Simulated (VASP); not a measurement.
**K3Ag12Se8 (a cell with a defect): single point with PBE**

K3Ag12Se8 (a cell with a defect):

```
CELL_PARAMETERS angstrom
0.00000 8.82326 0.00000
8.35734 -2.20582 0.00000
3.80155 0.00000 -7.95226
ATOMIC_POSITIONS crystal
Ag 0.35271 0.36592 0.57391
Ag 0.16790 0.61574 0.42241
Ag 0.30640 0.20001 0.34380
Ag 0.19097 0.76603 0.66617
Ag 0.03654 0.14240 0.58095
Ag 0.46247 0.88199 0.40506
Ag 0.83932 0.38971 0.57056
Ag 0.64392 0.63424 0.41366
Ag 0.81212 0.23142 0.33858
Ag 0.69044 0.79893 0.65783
Ag 0.53771 0.11393 0.58814
Ag 0.96288 0.85091 0.42783
K 0.06723 0.26839 0.95515
K 0.54825 0.20436 0.95655
K 0.93437 0.73697 0.04524
Se 0.25629 0.01849 0.76862
Se 0.22826 0.96450 0.22388
Se 0.11435 0.41495 0.26878
Se 0.39869 0.57979 0.71367
Se 0.76782 0.03561 0.77760
Se 0.74957 0.98048 0.23316
Se 0.60138 0.41487 0.27998
Se 0.88453 0.58087 0.73688
```

| Property | Result |
| --- | --- |
| Program | VASP 6.6.1 |
| Task | single point |
| Functional | PBE |
| Potentials or basis | VASP PAW PBE potentials, release 64 (Ag, K_sv, Se) |
| Cutoff | 520 eV |
| k mesh | 2 × 2 × 2 |
| Occupations | fermi-dirac, width 0.1 eV |
| Spin | no spin polarisation |
| Dipole correction | no |
| Further INCAR settings | LREAL = Auto; ALGO = Fast; EDIFF = 1e-07; NBANDS = 120 |

```yaml
Pressure: 0.5 GPa
Largest_force: 0.128 eV/Å
Band_gap_on_the_k_mesh: none (metal or under the smearing width)
```

Forces on the atoms (eV/Å):
```
Ag  -0.012 -0.003  0.022
Ag   0.011  0.004  0.000
Ag  -0.019 -0.001 -0.018
Ag   0.052  0.019  0.020
Ag  -0.016 -0.013 -0.020
Ag   0.005  0.031  0.016
Ag  -0.024  0.001  0.005
Ag  -0.001  0.004 -0.009
Ag  -0.047 -0.018 -0.033
Ag   0.000  0.005  0.011
Ag  -0.011 -0.008 -0.014
Ag   0.010 -0.013  0.025
K    0.005  0.003  0.005
K    0.125 -0.005  0.028
K   -0.018 -0.003 -0.003
Se   0.012  0.019 -0.027
Se  -0.010  0.022  0.024
Se   0.005 -0.012 -0.033
Se   0.017  0.033  0.029
Se   0.000 -0.037  0.002
Se  -0.031 -0.008  0.004
Se  -0.030  0.002 -0.054
Se  -0.023 -0.023  0.022
```

Stress tensor (GPa, compression positive):
```
 0.42  0.05 -0.01
 0.05  0.25  0.02
-0.01  0.02  0.87
```

Levels at points of the mesh, in eV from the Fermi level:
```csv
k point,band 100,band 101,band 102,band 103,band 104,band 105,band 106,band 107,band 108,band 109
"(0.00, 0.00, 0.00)",-0.73,-0.43,-0.21,0.01,0.06,0.28,1.58,1.99,2.14,2.19
"(0.50, 0.00, 0.00)",-0.76,-0.48,-0.36,-0.33,-0.31,1.24,1.36,2.02,2.20,2.74
"(0.00, 0.50, 0.00)",-0.81,-0.59,-0.36,-0.26,-0.02,1.17,1.30,2.10,2.20,2.26
"(0.50, 0.50, 0.00)",-0.88,-0.82,-0.77,-0.47,-0.46,1.36,1.62,1.75,1.82,2.75
"(0.00, 0.00, 0.50)",-0.74,-0.74,-0.31,-0.02,0.04,1.18,1.76,1.79,1.92,2.11
"(0.50, 0.00, 0.50)",-0.82,-0.76,-0.64,-0.29,-0.29,1.69,1.78,2.35,2.38,2.71
"(0.00, 0.50, 0.50)",-0.80,-0.47,-0.35,-0.31,0.13,1.42,1.60,1.91,1.94,2.29
"(0.50, 0.50, 0.50)",-0.86,-0.84,-0.81,-0.53,-0.51,1.62,1.79,2.07,2.27,2.60
```

Wall time 17 min on 1 thread of Intel(R) Xeon(R) 6975P-C (Granite Rapids) (shared host), peak memory 0.82 GiB.

Caveat: the k mesh is coarse (spacing up to 0.42 Å⁻¹), so the values aren't converged.
